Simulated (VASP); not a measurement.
## K2Se (Fm-3m): band edges, masses and strain

Aim: the gap of K2Se, the masses at its band edges and their response to strain. The start is a cell from a database of measured crystal structures.

Main program and level: VASP 6.6.1; LDA; plane waves and PAW (K_sv, Se), in the first sound run; inputs show where later runs differ.

This is a report of a sequence of runs, with most program output left out.

### 1. The starting structure

Symmetry: Fm-3m, No. 225, cubic system. The conventional cell has a = 7.676 Å, b = 7.676 Å, c = 7.676 Å, α = 90.00°, β = 90.00°, γ = 90.00°. K has 4 Se at 3.32 Å nearest. Nearest to Se lie 8 K at 3.32 Å. Farther neighbours and most contacts between anions are not listed.

Structure file:

```xyz
3
Lattice="0.0000 3.8380 3.8380 3.8380 0.0000 3.8380 3.8380 3.8380 0.0000" Properties=species:S:1:pos:R:3 pbc="T T T"
K     1.9190    1.9190    1.9190
K     5.7570    5.7570    5.7570
Se    0.0000    0.0000    0.0000
```

### 2. Relaxation of the atoms

The cell is kept as given; the atoms are relaxed first, so that no residual force shifts the band edges.

The input, INCAR:

```
SYSTEM = K2Se
PREC = Accurate
ENCUT = 400
EDIFF = 1E-06
NELM = 100
ISMEAR = 0
SIGMA = 0.02
LREAL = .FALSE.
ALGO = Normal
GGA = CA
NBANDS = 18
LORBIT = 11
LWAVE = .FALSE.
LCHARG = .FALSE.
KPAR = 4
IBRION = 2
NSW = 40
ISIF = 2
EDIFFG = -0.005
```

The input, POSCAR:

```
K2Se
1.0
    0.0000000000      3.8380000000      3.8380000000
    3.8380000000      0.0000000000      3.8380000000
    3.8380000000      3.8380000000      0.0000000000
K Se
2 1
Direct
    0.2500000000      0.2500000000      0.2500000000
    0.7500000000      0.7500000000      0.7500000000
    0.0000000000      0.0000000000      0.0000000000
```

The input, KPOINTS:

```
Automatic mesh
0
Gamma
6 6 6
0 0 0
```

Potentials, in the order of the species: K_sv and Se (LDA family, release 64).

Command:

```console
$ mpirun -np 4 vasp_std
```

The job ended after 15 s (4 MPI ranks of AMD EPYC 7R43, shared host; peak memory 0.58 GiB; 56 s of CPU time).

The gap is read on the k-mesh alone, so it is an upper bound where the band edges lie off the mesh. The run keeps the 48 symmetry operations of its start, so it cannot find a distortion of lower symmetry.

The forces vanish from the start, and no atom moves.

Numbers from this step:

```
SCF cycles                     : 14
electrons                      : 24
bands                          : 18
irreducible k-points           : 16
symmetry operations            : 48
free energy (TOTEN)            : -9.861 eV
Fermi energy                   : -0.7746 eV
pressure                       : -1.437 GPa
metallic                       : no
valence top at k               : 0.5, 0.5, 0
conduction bottom at k         : 0, 0, 0
least direct gap at k          : 0, 0, 0
gap on the k-mesh              : 1.905 eV
least direct gap on the k-mesh : 2.046 eV
```

### 3. Bands on a dense mesh

A dense even mesh and a path are solved together, since either alone can miss a band edge.

INCAR, as its differences from that of step 2:

```diff
@@ -10,3 +10,3 @@
 GGA = CA
-NBANDS = 18
+NBANDS = 25
 LORBIT = 11
@@ -15,5 +15,2 @@
 KPAR = 4
-IBRION = 2
-NSW = 40
 ISIF = 2
-EDIFFG = -0.005
```

POSCAR is that of step 2.

The input, KPOINTS:

```
Automatic mesh
0
Gamma
10 10 10
0 0 0
```

The input, KPOINTS_OPT:

```
Line mode
24
Line-mode
Reciprocal
  0.00000000   0.00000000   0.00000000 GAMMA
  0.50000000   0.00000000   0.50000000 X

  0.50000000   0.00000000   0.50000000 X
  0.50000000   0.25000000   0.75000000 W

  0.50000000   0.25000000   0.75000000 W
  0.37500000   0.37500000   0.75000000 K

  0.37500000   0.37500000   0.75000000 K
  0.00000000   0.00000000   0.00000000 GAMMA

  0.00000000   0.00000000   0.00000000 GAMMA
  0.50000000   0.50000000   0.50000000 L

  0.50000000   0.50000000   0.50000000 L
  0.62500000   0.25000000   0.62500000 U

  0.62500000   0.25000000   0.62500000 U
  0.50000000   0.25000000   0.75000000 W

  0.50000000   0.25000000   0.75000000 W
  0.50000000   0.50000000   0.50000000 L

  0.50000000   0.50000000   0.50000000 L
  0.37500000   0.37500000   0.75000000 K

  0.62500000   0.25000000   0.62500000 U
  0.50000000   0.00000000   0.50000000 X
```

Command:

```console
$ mpirun -np 4 vasp_std
```

It took 2 min on 4 MPI ranks; peak memory 0.95 GiB.

This step gave:

```yaml
scf_cycles: 15
bands: 25
irreducible_k_points: 47
fermi_energy: -0.7864 eV
pressure: -1.436 GPa
least_gap_on_mesh_and_path: 1.904 eV
least_direct_gap_on_mesh_and_path: 2.046 eV
```

The electronic bands at the labelled points (eV, zero at the valence-band top; v1 is the highest filled band, c1 the lowest empty one):

```tsv
point	v3	v2	v1	c1	c2	c3	c4
Γ	-0.14	-0.14	-0.14	1.90	5.15	5.15	7.16
0.48 of the way	-0.60	-0.07	-0.07	3.22	4.62	5.54	5.92
X	-0.81	0.00	0.00	3.19	4.74	6.20	6.33
0.48 of the way	-0.71	-0.12	-0.01	3.29	4.89	5.94	6.39
W	-0.42	-0.42	-0.02	3.43	5.33	5.33	6.14
0.48 of the way	-0.55	-0.30	-0.02	3.43	5.07	5.64	6.17
K	-0.60	-0.24	0.00	3.44	4.94	5.93	6.21
0.52 of the way	-0.54	-0.13	-0.07	3.32	5.00	5.16	6.34
Γ	-0.14	-0.14	-0.14	1.90	5.15	5.15	7.16
0.48 of the way	-0.51	-0.09	-0.09	2.94	5.20	5.20	6.08
L	-0.70	-0.03	-0.03	4.28	4.51	5.36	5.36
0.52 of the way	-0.60	-0.21	-0.02	3.90	4.74	5.60	5.62
U	-0.60	-0.24	0.00	3.44	4.94	5.93	6.21
0.48 of the way	-0.56	-0.29	-0.01	3.44	5.05	5.67	6.18
W	-0.42	-0.42	-0.02	3.43	5.33	5.33	6.14
0.48 of the way	-0.56	-0.26	-0.02	3.80	4.88	5.54	5.71
L	-0.70	-0.03	-0.03	4.28	4.51	5.36	5.36
0.48 of the way	-0.61	-0.19	-0.02	3.96	4.69	5.58	5.59
K	-0.60	-0.24	0.00	3.44	4.94	5.93	6.21
jump to U	-0.60	-0.24	0.00	3.44	4.94	5.93	6.21
0.48 of the way	-0.75	-0.08	0.00	3.26	4.82	6.16	6.23
X	-0.81	0.00	0.00	3.19	4.74	6.20	6.33
```

Of the projections kept (K, Se), the largest for each band there; the rest of the weight can lie on other orbitals:

```tsv
point	v3	v2	v1	c1	c2	c3	c4
Γ	Se 0.93	Se 0.93	Se 0.93	K 0.51	K 0.94	K 0.94	K 0.71
X	Se 0.90	Se 0.92	Se 0.92	K 0.91	K 0.91	K 1.00	Se 0.65
W	Se 0.91	Se 0.91	Se 0.91	K 0.79	K 0.70	K 0.70	K 0.86
K	Se 0.90	Se 0.90	Se 0.92	K 0.79	K 0.76	K 0.50	K 0.90
Γ	Se 0.93	Se 0.93	Se 0.93	K 0.51	K 0.94	K 0.94	K 0.71
L	Se 0.88	Se 0.93	Se 0.93	K 0.68	Se 0.61	K 0.91	K 0.91
```

At this level the gap is 1.90 eV.

On this path the gap is indirect, 1.90 eV, with the valence top at X and the conduction bottom at Γ. The least direct gap is 2.05 eV.

### 4. Effective masses

Masses follow from the curvature at each edge; two step lengths test the parabola and the numerical noise.

The input, INCAR:

```
SYSTEM = K2Se
PREC = Accurate
ENCUT = 400
EDIFF = 1E-08
NELM = 100
ISMEAR = 0
SIGMA = 0.02
LREAL = .FALSE.
ALGO = Normal
GGA = CA
NBANDS = 18
LORBIT = 11
LWAVE = .FALSE.
LCHARG = .FALSE.
KPAR = 4
```

POSCAR is that of step 3.

The input, KPOINTS:

```
Automatic mesh
0
Gamma
6 6 6
0 0 0
```

The input, KPOINTS_OPT:

```
points round the band edges
26
Reciprocal
  0.5000000000   0.5000000000   0.0000000000 1
  0.0000000000   0.0000000000   0.0000000000 1
  0.5000000000   0.4951133066  -0.0048866934 1
  0.5000000000   0.5048866934   0.0048866934 1
  0.4951133066   0.5000000000  -0.0048866934 1
  0.5048866934   0.5000000000   0.0048866934 1
  0.4951133066   0.4951133066   0.0000000000 1
  0.5048866934   0.5048866934   0.0000000000 1
  0.5000000000   0.4816748999  -0.0183251001 1
  0.5000000000   0.5183251001   0.0183251001 1
  0.4816748999   0.5000000000  -0.0183251001 1
  0.5183251001   0.5000000000   0.0183251001 1
  0.4816748999   0.4816748999   0.0000000000 1
  0.5183251001   0.5183251001   0.0000000000 1
  0.0000000000  -0.0048866934  -0.0048866934 1
  0.0000000000   0.0048866934   0.0048866934 1
 -0.0048866934   0.0000000000  -0.0048866934 1
  0.0048866934   0.0000000000   0.0048866934 1
 -0.0048866934  -0.0048866934   0.0000000000 1
  0.0048866934   0.0048866934   0.0000000000 1
  0.0000000000  -0.0183251001  -0.0183251001 1
  0.0000000000   0.0183251001   0.0183251001 1
 -0.0183251001   0.0000000000  -0.0183251001 1
  0.0183251001   0.0000000000   0.0183251001 1
 -0.0183251001  -0.0183251001   0.0000000000 1
  0.0183251001   0.0183251001   0.0000000000 1
```

Command:

```console
$ mpirun -np 4 vasp_std
```

The job ended after 20 s (4 MPI ranks; peak memory 0.63 GiB).

Numbers from this step:

```
SCF cycles           : 16
bands                : 18
irreducible k-points : 16
Fermi energy         : -0.7759 eV
pressure             : -1.435 GPa
```

Central differences; holes have negative curvature. Effective masses along the Cartesian axes:

```tsv
edge	band from the gap	direction	step (Å⁻¹)	mass (electron masses)
VBM	-1	x	0.008	-11.46
VBM	-2	x	0.008	-1.145
VBM	-1	y	0.008	-11.46
VBM	-2	y	0.008	-1.145
VBM	-1	z	0.008	-8.008
VBM	-2	z	0.008	-8.008
VBM	-1	x	0.03	-11.36
VBM	-2	x	0.03	-1.147
VBM	-1	y	0.03	-11.36
VBM	-2	y	0.03	-1.147
VBM	-1	z	0.03	-8.007
VBM	-2	z	0.03	-8.007
CBM	1	x	0.008	0.3009
CBM	1	y	0.008	0.3009
CBM	1	z	0.008	0.3009
CBM	1	x	0.03	0.3021
CBM	1	y	0.03	0.3021
CBM	1	z	0.03	0.3021
```

The run ends at a pressure of -1.44 GPa.

### 5. Bands with spin-orbit coupling

This step: LDA, spin-orbit coupling; plane waves and PAW (K_sv, Se) (VASP 6.6.1).

Spin-orbit coupling can split and shift the band edges, more so for heavy elements, so the bands are solved again with spinors.

The input, INCAR:

```
SYSTEM = K2Se
PREC = Accurate
ENCUT = 400
EDIFF = 1E-06
NELM = 100
ISMEAR = 0
SIGMA = 0.02
LREAL = .FALSE.
ALGO = Normal
GGA = CA
LNONCOLLINEAR = .TRUE.
MAGMOM = 0 0 0 0 0 0 0 0 0
NBANDS = 36
GGA_COMPAT = .FALSE.
LASPH = .TRUE.
LSORBIT = .TRUE.
LORBIT = 11
LWAVE = .FALSE.
LCHARG = .FALSE.
KPAR = 4
ISIF = 2
```

POSCAR is that of step 4.

KPOINTS is that of step 4.

The input, KPOINTS_OPT:

```
Line mode
16
Line-mode
Reciprocal
  0.00000000   0.00000000   0.00000000 GAMMA
  0.50000000   0.00000000   0.50000000 X

  0.50000000   0.00000000   0.50000000 X
  0.50000000   0.25000000   0.75000000 W

  0.50000000   0.25000000   0.75000000 W
  0.37500000   0.37500000   0.75000000 K

  0.37500000   0.37500000   0.75000000 K
  0.00000000   0.00000000   0.00000000 GAMMA

  0.00000000   0.00000000   0.00000000 GAMMA
  0.50000000   0.50000000   0.50000000 L

  0.50000000   0.50000000   0.50000000 L
  0.62500000   0.25000000   0.62500000 U

  0.62500000   0.25000000   0.62500000 U
  0.50000000   0.25000000   0.75000000 W

  0.50000000   0.25000000   0.75000000 W
  0.50000000   0.50000000   0.50000000 L

  0.50000000   0.50000000   0.50000000 L
  0.37500000   0.37500000   0.75000000 K

  0.62500000   0.25000000   0.62500000 U
  0.50000000   0.00000000   0.50000000 X
```

Command:

```console
$ mpirun -np 4 vasp_ncl
```

It took 3.4 min on 4 MPI ranks; peak memory 1.4 GiB; 14 min of CPU time.

Numbers from this step:

```yaml
scf_cycles: 15
bands: 36
free_energy_toten: -9.890 eV
fermi_energy: -0.6297 eV
pressure: -1.428 GPa
least_gap_on_mesh_and_path: 1.810 eV
least_direct_gap_on_mesh_and_path: 1.949 eV
```

The spin moment in the PAW sphere vanishes on all atoms.

On-site spin-orbit energy by atom:

```tsv
atom	on-site spin-orbit energy (eV)
K1	-0.0089
K2	-0.0089
Se3	-0.0401
```

The electronic bands at the labelled points (eV, zero at the valence-band top; v1 is the highest filled band, c1 the lowest empty one):

```tsv
point	v4	v3	v2	v1	c1	c2	c3	c4
Γ	-0.14	-0.14	-0.14	-0.14	1.81	1.81	5.05	5.05
0.47 of the way	-0.24	-0.24	-0.07	-0.07	3.08	3.08	4.54	4.54
X	-0.17	-0.17	0.00	0.00	3.09	3.09	4.64	4.64
0.47 of the way	-0.24	-0.24	-0.05	-0.05	3.19	3.19	4.78	4.78
W	-0.43	-0.43	-0.09	-0.09	3.34	3.34	5.22	5.22
0.47 of the way	-0.38	-0.38	-0.08	-0.08	3.34	3.34	4.98	4.98
K	-0.34	-0.34	-0.06	-0.06	3.34	3.34	4.85	4.85
0.47 of the way	-0.28	-0.28	-0.09	-0.09	3.43	3.43	4.82	4.82
Γ	-0.14	-0.14	-0.14	-0.14	1.81	1.81	5.05	5.05
0.47 of the way	-0.25	-0.25	-0.09	-0.09	2.81	2.81	5.10	5.10
L	-0.21	-0.21	-0.03	-0.03	4.18	4.18	4.42	4.42
0.53 of the way	-0.32	-0.32	-0.07	-0.07	3.79	3.79	4.67	4.67
U	-0.34	-0.34	-0.06	-0.06	3.34	3.34	4.85	4.85
0.47 of the way	-0.37	-0.37	-0.08	-0.08	3.34	3.34	4.95	4.95
W	-0.43	-0.43	-0.09	-0.09	3.34	3.34	5.22	5.22
0.47 of the way	-0.36	-0.36	-0.08	-0.08	3.69	3.69	4.80	4.80
L	-0.21	-0.21	-0.03	-0.03	4.18	4.18	4.42	4.42
0.47 of the way	-0.30	-0.30	-0.07	-0.07	3.88	3.88	4.58	4.58
K	-0.34	-0.34	-0.06	-0.06	3.34	3.34	4.85	4.85
jump to U	-0.34	-0.34	-0.06	-0.06	3.34	3.34	4.85	4.85
0.47 of the way	-0.22	-0.22	-0.03	-0.03	3.17	3.17	4.73	4.73
X	-0.17	-0.17	0.00	0.00	3.09	3.09	4.64	4.64
```

Of the projections kept (K, Se), the largest for each band there; the rest of the weight can lie on other orbitals:

```tsv
point	v4	v3	v2	v1	c1	c2	c3	c4
Γ	Se 0.93	Se 0.93	Se 0.93	Se 0.93	K 0.51	K 0.51	K 0.94	K 0.94
X	Se 0.92	Se 0.92	Se 0.92	Se 0.92	K 0.91	K 0.91	K 0.91	K 0.91
W	Se 0.90	Se 0.90	Se 0.91	Se 0.91	K 0.79	K 0.79	K 0.69	K 0.69
K	Se 0.90	Se 0.90	Se 0.92	Se 0.92	K 0.79	K 0.79	K 0.76	K 0.76
Γ	Se 0.93	Se 0.93	Se 0.93	Se 0.93	K 0.51	K 0.51	K 0.94	K 0.94
L	Se 0.93	Se 0.93	Se 0.93	Se 0.93	K 0.68	K 0.68	Se 0.61	Se 0.61
```

### 6. Effective masses with spin-orbit coupling

The masses are taken again with the coupling, at the edges of the step before.

INCAR, as its differences from that of step 5:

```diff
@@ -3,3 +3,3 @@
 ENCUT = 400
-EDIFF = 1E-06
+EDIFF = 1E-08
 NELM = 100
@@ -20,2 +20 @@
 KPAR = 4
-ISIF = 2
```

POSCAR is that of step 5.

KPOINTS is that of step 5.

The input, KPOINTS_OPT:

```
points round the band edges
26
Reciprocal
  0.5000000000   0.5000000000   0.0000000000 1
  0.0000000000   0.0000000000   0.0000000000 1
  0.5000000000   0.4951133066  -0.0048866934 1
  0.5000000000   0.5048866934   0.0048866934 1
  0.4951133066   0.5000000000  -0.0048866934 1
  0.5048866934   0.5000000000   0.0048866934 1
  0.4951133066   0.4951133066   0.0000000000 1
  0.5048866934   0.5048866934   0.0000000000 1
  0.5000000000   0.4816748999  -0.0183251001 1
  0.5000000000   0.5183251001   0.0183251001 1
  0.4816748999   0.5000000000  -0.0183251001 1
  0.5183251001   0.5000000000   0.0183251001 1
  0.4816748999   0.4816748999   0.0000000000 1
  0.5183251001   0.5183251001   0.0000000000 1
  0.0000000000  -0.0048866934  -0.0048866934 1
  0.0000000000   0.0048866934   0.0048866934 1
 -0.0048866934   0.0000000000  -0.0048866934 1
  0.0048866934   0.0000000000   0.0048866934 1
 -0.0048866934  -0.0048866934   0.0000000000 1
  0.0048866934   0.0048866934   0.0000000000 1
  0.0000000000  -0.0183251001  -0.0183251001 1
  0.0000000000   0.0183251001   0.0183251001 1
 -0.0183251001   0.0000000000  -0.0183251001 1
  0.0183251001   0.0000000000   0.0183251001 1
 -0.0183251001  -0.0183251001   0.0000000000 1
  0.0183251001   0.0183251001   0.0000000000 1
```

Command:

```console
$ mpirun -np 4 vasp_ncl
```

Wall time 81 s (4 MPI ranks); peak memory 1.4 GiB; 5.3 min of CPU time.

Numbers from this step:

* SCF cycles: 17
* Fermi energy: -0.6303 eV
* pressure: -1.430 GPa

The spin moment in the PAW sphere vanishes on all atoms.

On-site spin-orbit energy by atom:

```tsv
atom	on-site spin-orbit energy (eV)
K1	-0.0089
K2	-0.0089
Se3	-0.0401
```

Central differences; holes have negative curvature. Effective masses along the Cartesian axes:

```tsv
edge	band from the gap	direction	step (Å⁻¹)	mass (electron masses)
VBM	-1	x	0.008	-2.013
VBM	-2	x	0.008	-2.013
VBM	-1	y	0.008	-2.013
VBM	-2	y	0.008	-2.013
VBM	-1	z	0.008	-8.188
VBM	-2	z	0.008	-8.188
VBM	-1	x	0.03	-2.026
VBM	-2	x	0.03	-2.026
VBM	-1	y	0.03	-2.026
VBM	-2	y	0.03	-2.026
VBM	-1	z	0.03	-8.19
VBM	-2	z	0.03	-8.19
CBM	1	x	0.008	0.3001
CBM	2	x	0.008	0.3001
CBM	1	y	0.008	0.3001
CBM	2	y	0.008	0.3001
CBM	1	z	0.008	0.3001
CBM	2	z	0.008	0.3001
CBM	1	x	0.03	0.3014
CBM	2	x	0.03	0.3014
CBM	1	y	0.03	0.3014
CBM	2	y	0.03	0.3014
CBM	1	z	0.03	0.3014
CBM	2	z	0.03	0.3014
```

### 7. Dielectric tensor, Born charges and zone-centre modes

This step: LDA; plane waves and PAW (K_sv, Se) (VASP 6.6.1).

Perturbation theory gives the screening, the Born charges and the zone-centre modes; it wants a tight threshold.

The input, INCAR:

```
SYSTEM = K2Se
PREC = Accurate
ENCUT = 400
EDIFF = 1E-08
NELM = 100
ISMEAR = 0
SIGMA = 0.02
LREAL = .FALSE.
ALGO = Normal
GGA = CA
NBANDS = 18
LORBIT = 11
LWAVE = .FALSE.
LCHARG = .FALSE.
KPAR = 4
IBRION = 8
LEPSILON = .TRUE.
```

POSCAR is that of step 6.

The input, KPOINTS:

```
Automatic mesh
0
Gamma
10 10 10
0 0 0
```

Command:

```console
$ mpirun -np 4 vasp_std
```

It took 14 min on 4 MPI ranks; peak memory 2.5 GiB; 56 min of CPU time.

Energies printed during the response cycles are not total energies of the cell.

This step gave:

```
bands                     : 18
irreducible k-points      : 47
pressure of the cell      : -1.435 GPa
largest force of the cell : 0 eV/Å
Fermi energy              : -0.7779 eV
```

Electronic dielectric tensor with local fields:

```
3.42 0.00 0.00
0.00 3.42 0.00
0.00 0.00 3.42
```

Ionic part of the static dielectric tensor:

```
3.21 0.00 0.00
0.00 3.21 0.00
0.00 0.00 3.21
```

Born effective charge (e), principal values of the symmetric part by kind of site:

```tsv
atom	atoms with these values	low	middle	high	mean
K1	2	0.95	0.95	0.95	0.95
Se3	1	-1.91	-1.91	-1.91	-1.91
```

In full for K1:

```
0.95 0.00 0.00
0.00 0.95 0.00
0.00 0.00 0.95
```

Lines of the infrared spectrum (strongest = 100):

```tsv
position (cm⁻¹)	lines merged	squared mode dipole, relative
112	3	100
113	3	0.0
```

Transverse limit, no LO-TO splitting. Modes at Γ, with each element's share of the kinetic energy:

```tsv
mode	frequency (cm⁻¹)	symmetry	IR	K %	Se %
1	-0.1	acoustic	3.8e-8	50	50
2	-0.1	acoustic	3.8e-8	50	50
3	-0.1	acoustic	3.8e-8	50	50
4	112.3	T1u	0.093	50	50
5	112.3	T1u	0.093	50	50
6	112.3	T1u	0.093	50	50
7	113.4	T2g	0	100	0
8	113.4	T2g	0	100	0
9	113.4	T2g	0	100	0
```

Displacements in mode 6 (112.3 cm⁻¹), the largest set to 1:
```
K1   0.36  1.00  0.00
K2   0.36  1.00  0.00
Se3 -0.35 -0.99  0.00
```

Displacements in mode 9 (113.4 cm⁻¹), the largest set to 1:
```
K1  -0.08  1.00  0.89
K2   0.08 -1.00 -0.89
Se3  0.00  0.00  0.00
```

### 8. Bands on the mesh of the strain series

The unstrained gap is taken on the mesh of the strained cells, so that mesh errors cancel.

The input, INCAR:

```
SYSTEM = K2Se
PREC = Accurate
ENCUT = 400
EDIFF = 1E-06
NELM = 100
ISMEAR = 0
SIGMA = 0.02
LREAL = .FALSE.
ALGO = Normal
GGA = CA
NBANDS = 25
LORBIT = 11
LWAVE = .FALSE.
LCHARG = .FALSE.
KPAR = 4
ISIF = 2
```

POSCAR is that of step 7.

The input, KPOINTS:

```
Automatic mesh
0
Gamma
6 6 6
0 0 0
```

The input, KPOINTS_OPT:

```
Line mode
16
Line-mode
Reciprocal
  0.00000000   0.00000000   0.00000000 GAMMA
  0.50000000   0.00000000   0.50000000 X

  0.50000000   0.00000000   0.50000000 X
  0.50000000   0.25000000   0.75000000 W

  0.50000000   0.25000000   0.75000000 W
  0.37500000   0.37500000   0.75000000 K

  0.37500000   0.37500000   0.75000000 K
  0.00000000   0.00000000   0.00000000 GAMMA

  0.00000000   0.00000000   0.00000000 GAMMA
  0.50000000   0.50000000   0.50000000 L

  0.50000000   0.50000000   0.50000000 L
  0.62500000   0.25000000   0.62500000 U

  0.62500000   0.25000000   0.62500000 U
  0.50000000   0.25000000   0.75000000 W

  0.50000000   0.25000000   0.75000000 W
  0.50000000   0.50000000   0.50000000 L

  0.50000000   0.50000000   0.50000000 L
  0.37500000   0.37500000   0.75000000 K

  0.62500000   0.25000000   0.62500000 U
  0.50000000   0.00000000   0.50000000 X
```

Command:

```console
$ mpirun -np 4 vasp_std
```

Wall time 74 s (4 MPI ranks); peak memory 0.7 GiB.

This step gave:

```yaml
scf_cycles: 15
bands: 25
irreducible_k_points: 16
free_energy_toten: -9.861 eV
fermi_energy: -0.6808 eV
pressure: -1.436 GPa
least_gap_on_mesh_and_path: 1.904 eV
least_direct_gap_on_mesh_and_path: 2.046 eV
```

The electronic bands at the labelled points (eV, zero at the valence-band top; v1 is the highest filled band, c1 the lowest empty one):

```tsv
point	v3	v2	v1	c1	c2	c3	c4
Γ	-0.14	-0.14	-0.14	1.90	5.15	5.15	7.16
0.47 of the way	-0.58	-0.08	-0.08	3.18	4.64	5.52	5.97
X	-0.81	0.00	0.00	3.19	4.74	6.20	6.33
0.47 of the way	-0.71	-0.11	-0.01	3.29	4.88	5.95	6.39
W	-0.42	-0.42	-0.02	3.43	5.33	5.33	6.14
0.47 of the way	-0.55	-0.30	-0.02	3.43	5.08	5.63	6.17
K	-0.60	-0.24	0.00	3.44	4.94	5.93	6.21
0.47 of the way	-0.56	-0.15	-0.06	3.52	4.91	5.20	6.19
Γ	-0.14	-0.14	-0.14	1.90	5.15	5.15	7.16
0.47 of the way	-0.50	-0.09	-0.09	2.90	5.19	5.19	6.12
L	-0.70	-0.03	-0.03	4.28	4.51	5.36	5.36
0.53 of the way	-0.59	-0.22	-0.02	3.89	4.76	5.60	5.63
U	-0.60	-0.24	0.00	3.44	4.94	5.93	6.21
0.47 of the way	-0.56	-0.29	-0.01	3.44	5.05	5.68	6.18
W	-0.42	-0.42	-0.02	3.43	5.33	5.33	6.14
0.47 of the way	-0.56	-0.26	-0.02	3.78	4.90	5.53	5.72
L	-0.70	-0.03	-0.03	4.28	4.51	5.36	5.36
0.47 of the way	-0.61	-0.18	-0.02	3.98	4.67	5.57	5.59
K	-0.60	-0.24	0.00	3.44	4.94	5.93	6.21
jump to U	-0.60	-0.24	0.00	3.44	4.94	5.93	6.21
0.47 of the way	-0.74	-0.08	0.00	3.26	4.82	6.16	6.23
X	-0.81	0.00	0.00	3.19	4.74	6.20	6.33
```

Of the projections kept (K, Se), the largest for each band there; the rest of the weight can lie on other orbitals:

(Unchanged from step 3.)

The value for the least gap on mesh and path stays at 1.90 eV, as in step 3 (changed since: k-mesh 6×6×6 and points per path segment 16).

### 9. Strained cell, atoms relaxed, strain hydrostatic -0.5 %

Strain can move atoms inside the cell where symmetry leaves them free, so a relaxation comes before the gap is read.

INCAR, as its differences from that of step 8:

```diff
@@ -10,3 +10,3 @@
 GGA = CA
-NBANDS = 25
+NBANDS = 18
 LORBIT = 11
@@ -15,2 +15,5 @@
 KPAR = 4
+IBRION = 2
+NSW = 30
 ISIF = 2
+EDIFFG = -0.003
```

The input, POSCAR:

```
K2Se
1.0
    0.0000000000      3.8188100000      3.8188100000
    3.8188100000      0.0000000000      3.8188100000
    3.8188100000      3.8188100000      0.0000000000
K Se
2 1
Direct
    0.2500000000      0.2500000000      0.2500000000
    0.7500000000      0.7500000000      0.7500000000
    0.0000000000      0.0000000000      0.0000000000
```

KPOINTS is that of step 8.

Command:

```console
$ mpirun -np 4 vasp_std
```

It took 8 s on 4 MPI ranks; peak memory 0.6 GiB.

The forces vanish from the start, and no atom moves.

This step gave:

| Item | Value |
| --- | --- |
| SCF cycles | 14 |
| bands | 18 |
| free energy (TOTEN) | -9.875 eV |
| Fermi energy | -0.6844 eV |
| pressure | -1.219 GPa |
| gap on the k-mesh | 1.934 eV |
| least direct gap on the k-mesh | 2.088 eV |

(Part 1 of 2 ends here.)

[Lines on the potential files, build, host, timing and source positions are cut from VASP's logs without a mark.]

[Logs are printed without paths, hosts, clocks, repeated set-up lines and the standing remarks that a program may print on its own settings, such as how far it seeks lower states.]

[Hosts, paths, dates, database ids (printed as entryN), source tags and the programs' standing remarks are cut or masked in the printed files.]

[In band tables of VASP the shares of atoms and orbitals are scaled to a sum of 1 inside the atoms' spheres.]

[Gaps and slopes under strain along one axis are those of the sampled path and mesh points; where strain splits equal valleys, another of them can be the edge.]
